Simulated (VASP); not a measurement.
# SiC: effective masses

SiC, F-43m (no. 216), 2 atoms in the cell. PBEsol, effective masses by finite differences; PAW potentials Si, C (PBE set).

Step in k (1/Å): 0.005.

## Input

INCAR.step1:
```
  ALGO = Normal
  EDIFF = 1E-8
  ENCUT = 750
  GGA = PS
  ISMEAR = 0
  KPAR = 2
  LASPH = True
  LCHARG = False
  LREAL = False
  LWAVE = True
  NBANDS = 11
  NELM = 120
  PREC = Accurate
  SIGMA = 0.02
```

INCAR.step2, as INCAR.step1 but for:
```
+ ISTART = 1
+ LORBIT = 10
```

INCAR.step3, as INCAR.step2 but for:
```
- LWAVE = True
+ LWAVE = False
```

KPOINTS:
```
Automatic mesh
0
Gamma
  12 12 12
  0 0 0
```

KPOINTS_OPT.step1:
```
path GXWKGLUWLK,UX
16
line-mode
reciprocal
 0.0000000000  0.0000000000  0.0000000000  G
 0.5000000000  0.0000000000  0.5000000000  X

 0.5000000000  0.0000000000  0.5000000000  X
 0.5000000000  0.2500000000  0.7500000000  W

 0.5000000000  0.2500000000  0.7500000000  W
 0.3750000000  0.3750000000  0.7500000000  K

 0.3750000000  0.3750000000  0.7500000000  K
 0.0000000000  0.0000000000  0.0000000000  G

 0.0000000000  0.0000000000  0.0000000000  G
 0.5000000000  0.5000000000  0.5000000000  L

 0.5000000000  0.5000000000  0.5000000000  L
 0.6250000000  0.2500000000  0.6250000000  U

 0.6250000000  0.2500000000  0.6250000000  U
 0.5000000000  0.2500000000  0.7500000000  W

 0.5000000000  0.2500000000  0.7500000000  W
 0.5000000000  0.5000000000  0.5000000000  L

 0.5000000000  0.5000000000  0.5000000000  L
 0.3750000000  0.3750000000  0.7500000000  K

 0.6250000000  0.2500000000  0.6250000000  U
 0.5000000000  0.0000000000  0.5000000000  X
```

KPOINTS_OPT.step2:
```
band edges and their surroundings
46
Reciprocal
  0.0000000000   0.0000000000   0.0000000000 1
  0.0000000000   0.0104039586   0.0104039586 1
 -0.0000000000  -0.0104039586  -0.0104039586 1
  0.0104039586   0.0000000000   0.0104039586 1
 -0.0104039586   0.0000000000  -0.0104039586 1
  0.0104039586   0.0104039586   0.0000000000 1
 -0.0104039586  -0.0104039586   0.0000000000 1
  0.0104039586   0.0104039586   0.0208079173 1
 -0.0104039586   0.0104039586  -0.0000000000 1
  0.0104039586  -0.0104039586   0.0000000000 1
 -0.0104039586  -0.0104039586  -0.0208079173 1
  0.0104039586   0.0208079173   0.0104039586 1
[... 25 lines left out ...]
  0.4895960414   0.4791920827  -0.0104039586 1
  0.5208079173   0.5104039586   0.0104039586 1
  0.5000000000   0.4895960414   0.0104039586 1
  0.5000000000   0.5104039586  -0.0104039586 1
  0.4791920827   0.4895960414  -0.0104039586 1
  0.5073567097   0.5073567097   0.0147134194 1
  0.4926432903   0.4926432903  -0.0147134194 1
  0.5120134566   0.5120134566   0.0120134566 1
  0.4879865434   0.4879865434  -0.0120134566 1
```

KPOINTS_OPT.step3:
```
band edges and their surroundings
46
Reciprocal
  0.0000000000   0.0000000000   0.0000000000 1
  0.0000000000   0.0017339931   0.0017339931 1
 -0.0000000000  -0.0017339931  -0.0017339931 1
  0.0017339931   0.0000000000   0.0017339931 1
 -0.0017339931   0.0000000000  -0.0017339931 1
  0.0017339931   0.0017339931   0.0000000000 1
 -0.0017339931  -0.0017339931   0.0000000000 1
  0.0017339931   0.0017339931   0.0034679862 1
 -0.0017339931   0.0017339931   0.0000000000 1
  0.0017339931  -0.0017339931  -0.0000000000 1
 -0.0017339931  -0.0017339931  -0.0034679862 1
  0.0017339931   0.0034679862   0.0017339931 1
[... 25 lines left out ...]
  0.4982660069   0.4965320138  -0.0017339931 1
  0.5034679862   0.5017339931   0.0017339931 1
  0.5000000000   0.4982660069   0.0017339931 1
  0.5000000000   0.5017339931  -0.0017339931 1
  0.4965320138   0.4982660069  -0.0017339931 1
  0.5012261183   0.5012261183   0.0024522366 1
  0.4987738817   0.4987738817  -0.0024522366 1
  0.5020022428   0.5020022428   0.0020022428 1
  0.4979977572   0.4979977572  -0.0020022428 1
```

POSCAR:
```
SiC
1.0
    0.0000000000      2.1790000000      2.1790000000
    2.1790000000      0.0000000000      2.1790000000
    2.1790000000      2.1790000000      0.0000000000
Si C
1 1
Direct
    0.0000000000      0.0000000000      0.0000000000
    0.7500000000      0.7500000000      0.7500000000
```

Commands (each step's output is kept before the next begins):
```
cat potpaw_PBE.64/Si/POTCAR potpaw_PBE.64/C/POTCAR > POTCAR
cp INCAR.step1 INCAR
cp KPOINTS_OPT.step1 KPOINTS_OPT
mpirun -np 2 vasp_std > vasp.out
cp INCAR.step2 INCAR
cp KPOINTS_OPT.step2 KPOINTS_OPT
mpirun -np 2 vasp_std > vasp.out
cp INCAR.step3 INCAR
cp KPOINTS_OPT.step3 KPOINTS_OPT
mpirun -np 2 vasp_std > vasp.out
```

## Result

- Electron density-of-states mass, one valley: 0.321
- Gap between the edges (eV): 1.24

Hole masses (free-electron masses) by Cartesian direction:

| Band | From the edge (eV) | x | y | z | 110 | 111 |
|---|---|---|---|---|---|---|
| 4 | 0.000 | 0.586 | 0.586 | 0.586 | 15.024 | 1.630 |
| 3 | 0.000 | 0.587 | 0.587 | 0.587 | 0.587 | 1.637 |
| 2 | 0.000 | 0.368 | 0.368 | 0.368 | 0.230 | 0.204 |

Electron masses (free-electron masses) by Cartesian direction:

| Band | From the edge (eV) | x | y | z | 110 | 111 |
|---|---|---|---|---|---|---|
| 5 | 0.000 | 0.222 | 0.222 | 0.670 | 0.222 | 0.286 |

The valence top lies at (0, 0, 0) in units of the reciprocal lattice, where 3 bands meet.

The conduction bottom lies at (0.5, 0.5, 0) in units of the reciprocal lattice; its principal masses are 0.670, 0.222, 0.222.

Limits: very small steps in k measure the noise of the levels more than their curvature; spin-orbit coupling is left out, which splits the valence top and changes its masses.

VASP 6.6.1 took 32 s on 2 cores (Intel Xeon Platinum 8259CL @ 2.50GHz (Skylake/Cascade Lake)), a shared host.
